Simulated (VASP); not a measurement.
# ZrVSi (P4/nmm) in VASP: single point with r2SCAN

Aim: the single point of ZrVSi with r2SCAN.

All numbers are computed with VASP 6.6.1; they aren't measurements. Logs are shortened: lines on timing, memory, paths and dates and some standing lists are left out, and cuts for length are marked.

### Step 1. The cell of the first run

The structure is tetragonal, space group P4/nmm (No. 129). Conventional cell: a = 3.672 Å, b = 3.672 Å, c = 7.166 Å, α = 90.00°, β = 90.00°, γ = 90.00°. V (site symmetry -4m2) has 4 Si at 2.59 Å and 4 V at 2.60 Å and 4 Zr at 3.17 Å within 3.4 Å. Within 3.7 Å of Zr (site symmetry 4mm) lie 5 Si at 2.70 to 2.76 Å and 4 V at 3.17 Å and 8 Zr at 3.28 to 3.67 Å. Si (site symmetry 4mm) has 4 V at 2.59 Å and 5 Zr at 2.70 to 2.76 Å within 3.4 Å.

### Step 2. Single point, r2SCAN

POSCAR reads:

```
ZrVSi
1.0
    3.6716170000      0.0000000000      0.0000000000
    0.0000000000      3.6716170000      0.0000000000
    0.0000000000      0.0000000000      7.1663600000
V Zr Si
2 2 2
Direct
    0.0000000000      0.0000000000      0.0000000000
    0.5000000000      0.5000000000      0.0000000000
    0.5000000000      0.0000000000      0.6400000000
    0.0000000000      0.5000000000      0.3600000000
    0.5000000000      0.0000000000      0.2550000000
    0.0000000000      0.5000000000      0.7450000000
```

INCAR.step1 reads:

```
SYSTEM = ZrVSi
PREC = Accurate
ENCUT = 550
ISMEAR = -1
SIGMA = 0.1
LREAL = .FALSE.
LASPH = .TRUE.
NELM = 120
NBANDS = 38
GGA = PE
ALGO = Normal
EDIFF = 1E-5
LWAVE = .TRUE.
LCHARG = .FALSE.
GGA_COMPAT = .FALSE.
```

INCAR.step2 reads:

```
SYSTEM = ZrVSi
PREC = Accurate
ENCUT = 550
EDIFF = 1E-6
ISMEAR = -1
SIGMA = 0.1
LREAL = .FALSE.
LASPH = .TRUE.
NELM = 120
ALGO = Normal
ISIF = 2
LWAVE = .FALSE.
LCHARG = .FALSE.
METAGGA = R2SCAN
LMIXTAU = .TRUE.
NBANDS = 38
ISTART = 1
GGA_COMPAT = .FALSE.
```

KPOINTS reads:

```
regular mesh
0
G
  9 9 5
  0 0 0
```

Potentials or basis: VASP PAW PBE potentials, release 64 (V_sv, Zr_sv, Si).

Launch:

```sh
cat potpaw_PBE.64/V_sv/POTCAR potpaw_PBE.64/Zr_sv/POTCAR potpaw_PBE.64/Si/POTCAR > POTCAR
cp INCAR.step1 INCAR
mpirun -np 1 vasp_std > vasp.out
cp INCAR.step2 INCAR
mpirun -np 1 vasp_std > vasp.out
```

OUTCAR:

```text
SYSTEM = ZrVSi
   PREC = Accurate
   ENCUT = 550
   EDIFF = 1E-6
   ISMEAR = -1
   LREAL = .FALSE.
   LASPH = .TRUE.
   NELM = 120
   ISIF = 2
   METAGGA = R2SCAN
   ISTART = 1

 ion  position               nearest neighbor table
   1  0.000  0.000  0.000-   5 2.59   6 2.59   6 2.59   5 2.59   2 2.60   2 2.60   2 2.60   2 2.60
                             3 3.17   3 3.17   4 3.17   4 3.17
   2  0.500  0.500  0.000-   5 2.59   6 2.59   5 2.59   6 2.59   1 2.60   1 2.60   1 2.60   1 2.60
                             3 3.17   4 3.17   3 3.17   4 3.17
   3  0.500  0.000  0.640-   6 2.70   6 2.70   6 2.70   6 2.70   5 2.76   1 3.17   1 3.17   2 3.17
                             2 3.17   4 3.28   4 3.28   4 3.28   4 3.28
   4  0.000  0.500  0.360-   5 2.70   5 2.70   5 2.70   5 2.70   6 2.76   1 3.17   2 3.17   2 3.17
                             1 3.17   3 3.28   3 3.28   3 3.28   3 3.28
   5  0.500  0.000  0.255-   1 2.59   2 2.59   2 2.59   1 2.59   4 2.70   4 2.70   4 2.70   4 2.70
                             3 2.76
   6  0.000  0.500  0.745-   1 2.59   2 2.59   1 2.59   2 2.59   3 2.70   3 2.70   3 2.70   3 2.70
                             4 2.76

  LATTYP: Found a simple tetragonal cell.
 ALAT       =     3.6716170000
 C/A-ratio  =     1.9518266747

  Lattice vectors:

 A1 = (   3.6716170000,   0.0000000000,   0.0000000000)
 A2 = (   0.0000000000,   3.6716170000,   0.0000000000)
 A3 = (   0.0000000000,   0.0000000000,   7.1663600000)

Analysis of symmetry for initial positions (statically):
=====================================================================
 Subroutine PRICEL returns:
 Original cell was already a primitive cell.

 Routine SETGRP: Setting up the symmetry group for a
 simple tetragonal supercell.

 Subroutine GETGRP returns: Found 16 space group operations
 (whereof  8 operations were pure point group operations)
 out of a pool of 16 trial point group operations.

The static configuration has the point symmetry D_2d.
 The point group associated with its full space group is D_4h.

Analysis of symmetry for dynamics (positions and initial velocities):
=====================================================================
 Subroutine PRICEL returns:
 Original cell was already a primitive cell.

 Routine SETGRP: Setting up the symmetry group for a
 simple tetragonal supercell.

 Subroutine GETGRP returns: Found 16 space group operations
 (whereof  8 operations were pure point group operations)
 out of a pool of 16 trial point group operations.

The dynamic configuration has the point symmetry D_2d.
 The point group associated with its full space group is D_4h.

 Subroutine INISYM returns: Found 16 space group operations
 (whereof  8 operations are pure point group operations),
 and found     1 'primitive' translations

----------------------------------------------------------------------------------------

                                     Primitive cell

  volume of cell :      96.6081

  direct lattice vectors                    reciprocal lattice vectors
     3.671617000  0.000000000  0.000000000     0.272359563  0.000000000  0.000000000
     0.000000000  3.671617000  0.000000000     0.000000000  0.272359563  0.000000000
     0.000000000  0.000000000  7.166360000     0.000000000  0.000000000  0.139540855

  length of vectors
     3.671617000  3.671617000  7.166360000     0.272359563  0.272359563  0.139540855

  position of ions in fractional coordinates (direct lattice)
     0.000000000  0.000000000  0.000000000
     0.500000000  0.500000000  0.000000000
     0.500000000  0.000000000  0.640000000
     0.000000000  0.500000000  0.360000000
     0.500000000  0.000000000  0.255000000
     0.000000000  0.500000000  0.745000000

  ion indices of the primitive-cell ions
   primitive index   ion index
                 1           1
                 2           2
                 3           3
                 4           4
                 5           5
                 6           6

----------------------------------------------------------------------------------------

 KPOINTS: regular mesh

Automatic generation of k-mesh.
 Grid dimensions read from file:
 generate k-points for:    9    9    5

 Generating k-lattice:

  Cartesian coordinates                     Fractional coordinates (reciprocal lattice)
     0.030262174  0.000000000  0.000000000     0.111111111  0.000000000  0.000000000
     0.000000000  0.030262174  0.000000000     0.000000000  0.111111111  0.000000000
     0.000000000  0.000000000  0.027908171     0.000000000  0.000000000  0.200000000

  Length of vectors
     0.030262174  0.030262174  0.027908171

  Shift w.r.t. Gamma in fractional coordinates (k-lattice)
     0.000000000  0.000000000  0.000000000

 Subroutine IBZKPT returns following result:
 ===========================================

 Found     45 irreducible k-points:

 Following reciprocal coordinates:
            Coordinates               Weight
  0.000000  0.000000  0.000000      1.000000
  0.111111  0.000000  0.000000      4.000000
  0.222222  0.000000  0.000000      4.000000
  0.333333  0.000000  0.000000      4.000000
  0.444444  0.000000  0.000000      4.000000
  0.111111  0.111111  0.000000      4.000000
[... 16 lines left out ...]
  0.333333  0.111111  0.200000     16.000000
  0.444444  0.111111  0.200000     16.000000
 [... further k-points ...]
   k-points           NKPTS =     45   k-points in BZ     NKDIM =     45   number of bands    NBANDS=     38
   number of dos      NEDOS =    301   number of ions     NIONS =      6
   total plane-waves  NPLWV =  43904
   dimension x,y,z NGX =    28 NGY =   28 NGZ =   56
   dimension x,y,z NGXF=    56 NGYF=   56 NGZF=  112
   ions per type =               2   2   2
   NGX,Y,Z   is equivalent  to a cutoff of  12.68, 12.68, 12.99 a.u.
   NGXF,Y,Z  is equivalent  to a cutoff of  25.36, 25.36, 25.98 a.u.
 SYSTEM =  ZrVSi
   PREC   = accura    normal or accurate (medium, high low for compatibility)
   ISTART =      1    job   : 0-new  1-cont  2-samecut
   ICHARG =      0    charge: 1-file 2-atom 10-const
   ISPIN  =      1    spin polarized calculation?
   LNONCOLLINEAR =      F non collinear calculations
   LSORBIT =      F    spin-orbit coupling
   LASPH  =      T    aspherical Exc in radial PAW
   ENCUT  =  550.0 eV  40.42 Ry    6.36 a.u.   7.02  7.02 13.70*2*pi/ulx,y,z
   NELM   =    120;   NELMIN=  2; NELMDL=  0     # of ELM steps
   EDIFF  = 0.1E-05   stopping-criterion for ELM
   LREAL  =      F    real-space projection
   EDIFFG = 0.1E-04   stopping-criterion for IOM
   NSW    =      0    number of steps for IOM
   IBRION =     -1    ionic relax: 0-MD 1-quasi-New 2-CG
   NFREE  =      0    steps in history (QN), initial steepest desc. (CG)
   ISIF   =      2    stress and relaxation
   ISYM   =      2    0-nonsym 1-usesym 2-fastsym
   POTIM  = 0.5000    time-step for ionic-motion
   TEBEG  =    0.0;   TEEND  =   0.0 temperature during run
   PSTRESS=    0.0 pullay stress
   NELECT =      58.0000    total number of electrons
   NUPDOWN=      -1.0000    fix difference up-down
   EMIN   =  10.00;   EMAX   =-10.00  energy-range for DOS
   EFERMI =   0.00;   METHOD = LEGACY
   ISMEAR =    -1;   SIGMA  =   0.10  broadening in eV -4-tet -1-fermi 0-gaus
   EFERMI_NEDOS =   21; number of points for ismear=-14 and -15
   IALGO  =     38    algorithm
   IMIX   =      4    mixing-type and parameters
     AMIX     =   0.40;   BMIX     =  1.00
     AMIX_MAG =   1.60;   BMIX_MAG =  1.00
  volume/ion in A,a.u.               =      16.10       108.66
  Fermi-wavevector in a.u.,A,eV,Ry     =   1.381062  2.609828 25.950815  1.907331
  Thomas-Fermi vector in A             =   2.505881
   LORBIT       =      0    0 simple, 1 ext, 2 COOP (PROOUT), +10 PAW based schemes
   METAGGA = R2SCAN    functional components
   LHFCALC =     F    Hartree Fock is set to
   AEXX    =    0.0000 exact exchange contribution
   IVDW    =     0    specifies the selected vdW correction
   LEPSILON=     F    determine dielectric tensor
   LRPA    =     F    only Hartree local field effects (RPA)
 non-spin polarized calculation
  energy-cutoff  :      550.00
  volume of cell :       96.61
 maximum number of plane-waves:      2852
   NGX = 15   NGY = 15   NGZ = 27

 number of electron      58.0000005 magnetization

 Free energy of the ion-electron system (eV)
  ---------------------------------------------------
  ext. energy  EPLUGINS =         0.00000000
  ---------------------------------------------------
  free energy    TOTEN  =       -96.14789015 eV

  energy without entropy =      -96.05205525  energy(sigma->0) =      -96.09997270

 E-fermi :   9.7650     XC(G=0): -12.7860

 val. band max:        9.7482269928   @ k =   0.3333   0.0000   0.4000
 cond. band min:       9.7809950057   @ k =   0.0000   0.0000   0.0000
 fundamental gap:      0.0327680129
 Fermi energy:         9.7650296767

 k-point     1 :       0.0000    0.0000    0.0000
  band No.  band energies     occupation
      1     -56.8106      2.00000
      2     -56.6351      2.00000
      3     -40.1921      2.00000
      4     -40.1130      2.00000
      5     -29.7104      2.00000
      6     -29.7104      2.00000
[... 30 lines left out ...]
     37      12.5257      0.00000
     38      12.5257      0.00000

 k-point     2 :       0.1111    0.0000    0.0000
  band No.  band energies     occupation
      1     -56.8053      2.00000
      2     -56.6404      2.00000
      3     -40.1885      2.00000
      4     -40.1141      2.00000
      5     -29.6964      2.00000
      6     -29.6940      2.00000
[... 30 lines left out ...]
     37      12.5907      0.00000
     38      12.8188      0.00000

 k-point     3 :       0.2222    0.0000    0.0000
  band No.  band energies     occupation
      1     -56.7899      2.00000
      2     -56.6554      2.00000
      3     -40.1785      2.00000
      4     -40.1178      2.00000
      5     -29.6550      2.00000
      6     -29.6467      2.00000
[... 30 lines left out ...]
     37      12.5933      0.00000
     38      12.8107      0.00000

 k-point     4 :       0.3333    0.0000    0.0000
  band No.  band energies     occupation
      1     -56.7664      2.00000
      2     -56.6786      2.00000
      3     -40.1644      2.00000
      4     -40.1248      2.00000
      5     -29.5890      2.00000
      6     -29.5738      2.00000
[... 30 lines left out ...]
     37      12.4908      0.00000
     38      12.9739      0.00000
[... 703 lines left out ...]
      4     -40.1184      2.00000
      5     -29.7157      2.00000
      6     -29.5626      2.00000
[... 30 lines left out ...]
     37      12.6637      0.00000
     38      12.8550      0.00000

 k-point    23 :       0.3333    0.1111    0.2000
  band No.  band energies     occupation
      1     -56.7636      2.00000
      2     -56.6811      2.00000
      3     -40.1620      2.00000
      4     -40.1247      2.00000
      5     -29.6776      2.00000
      6     -29.5324      2.00000
[... 30 lines left out ...]
     37      12.8376      0.00000
     38      13.0774      0.00000

 k-point    24 :       0.4444    0.1111    0.2000
  band No.  band energies     occupation
      1     -56.7365      2.00000
      2     -56.7079      2.00000
      3     -40.1475      2.00000
      4     -40.1345      2.00000
      5     -29.6102      2.00000
      6     -29.5204      2.00000
[... 30 lines left out ...]
     37      13.0233      0.00000
     38      13.3332      0.00000

 [... further k-points ...]

------------------------ aborting loop because EDIFF is reached ----------------------------------------

  FORCE on cell =-STRESS in cart. coord.  units (eV):
  Direction    XX          YY          ZZ          XY          YZ          ZX
  --------------------------------------------------------------------------------------
  -------------------------------------------------------------------------------------
  Total        0.8122638      0.8122638      1.8509578      0.0000000      0.0000000     -0.0000000
  in kB       13.4708294     13.4708294     30.6968444      0.0000000      0.0000000     -0.0000000
  external PRESSURE =      19.2128344 kB  Pullay stress =       0.0000000 kB

 VOLUME and BASIS-vectors are now :
 -----------------------------------------------------------------------------
  energy-cutoff  :      550.00
  volume of cell :       96.61
      direct lattice vectors                 reciprocal lattice vectors
     3.671617000  0.000000000  0.000000000     0.272359563  0.000000000  0.000000000
     0.000000000  3.671617000  0.000000000     0.000000000  0.272359563  0.000000000
     0.000000000  0.000000000  7.166360000     0.000000000  0.000000000  0.139540855

 POSITION                                       TOTAL-FORCE (eV/Angst)
 -----------------------------------------------------------------------------------
      0.00000      0.00000      0.00000        -0.000000      0.000000      0.000000
      1.83581      1.83581      0.00000         0.000000     -0.000000      0.000000
      1.83581      0.00000      4.58647         0.000000      0.000000      0.290950
      0.00000      1.83581      2.57989        -0.000000      0.000000     -0.290950
      1.83581      0.00000      1.82742         0.000000      0.000000     -0.908622
      0.00000      1.83581      5.33894        -0.000000      0.000000      0.908622
 -----------------------------------------------------------------------------------
    total drift:                                0.000000      0.000000      0.000000

  FREE ENERGIE OF THE ION-ELECTRON SYSTEM (eV)
  ---------------------------------------------------
  free  energy   TOTEN  =       -96.1478901538 eV

  energy  without entropy=      -96.0520552474  energy(sigma->0) =      -96.09997270
```

It took 12 min on 1 thread of Oxide Virtual Turin-like, shared host; peak memory 0.29 GiB.

Results:

```
Free energy            : -96.1479 eV
Pressure               : 1.9 GPa
Largest force          : 0.909 eV/Å
Band gap on the k mesh : zero (bands 29 and 30 overlap by 1.46 eV)
```

Forces in eV/Å, atoms in the order of the input:
```
V    0.000  0.000  0.000
V    0.000  0.000  0.000
Zr   0.000  0.000  0.291
Zr   0.000  0.000 -0.291
Si   0.000  0.000 -0.909
Si   0.000  0.000  0.909
```

Stress tensor (GPa, compression positive):
```
1.35 0.00 0.00
0.00 1.35 0.00
0.00 0.00 3.07
```

Caveat: the PAW data sets were made with another functional, which shifts forces and pressure a little.

The gap in the log of VASP goes by the Fermi energy; the results here count the filled bands.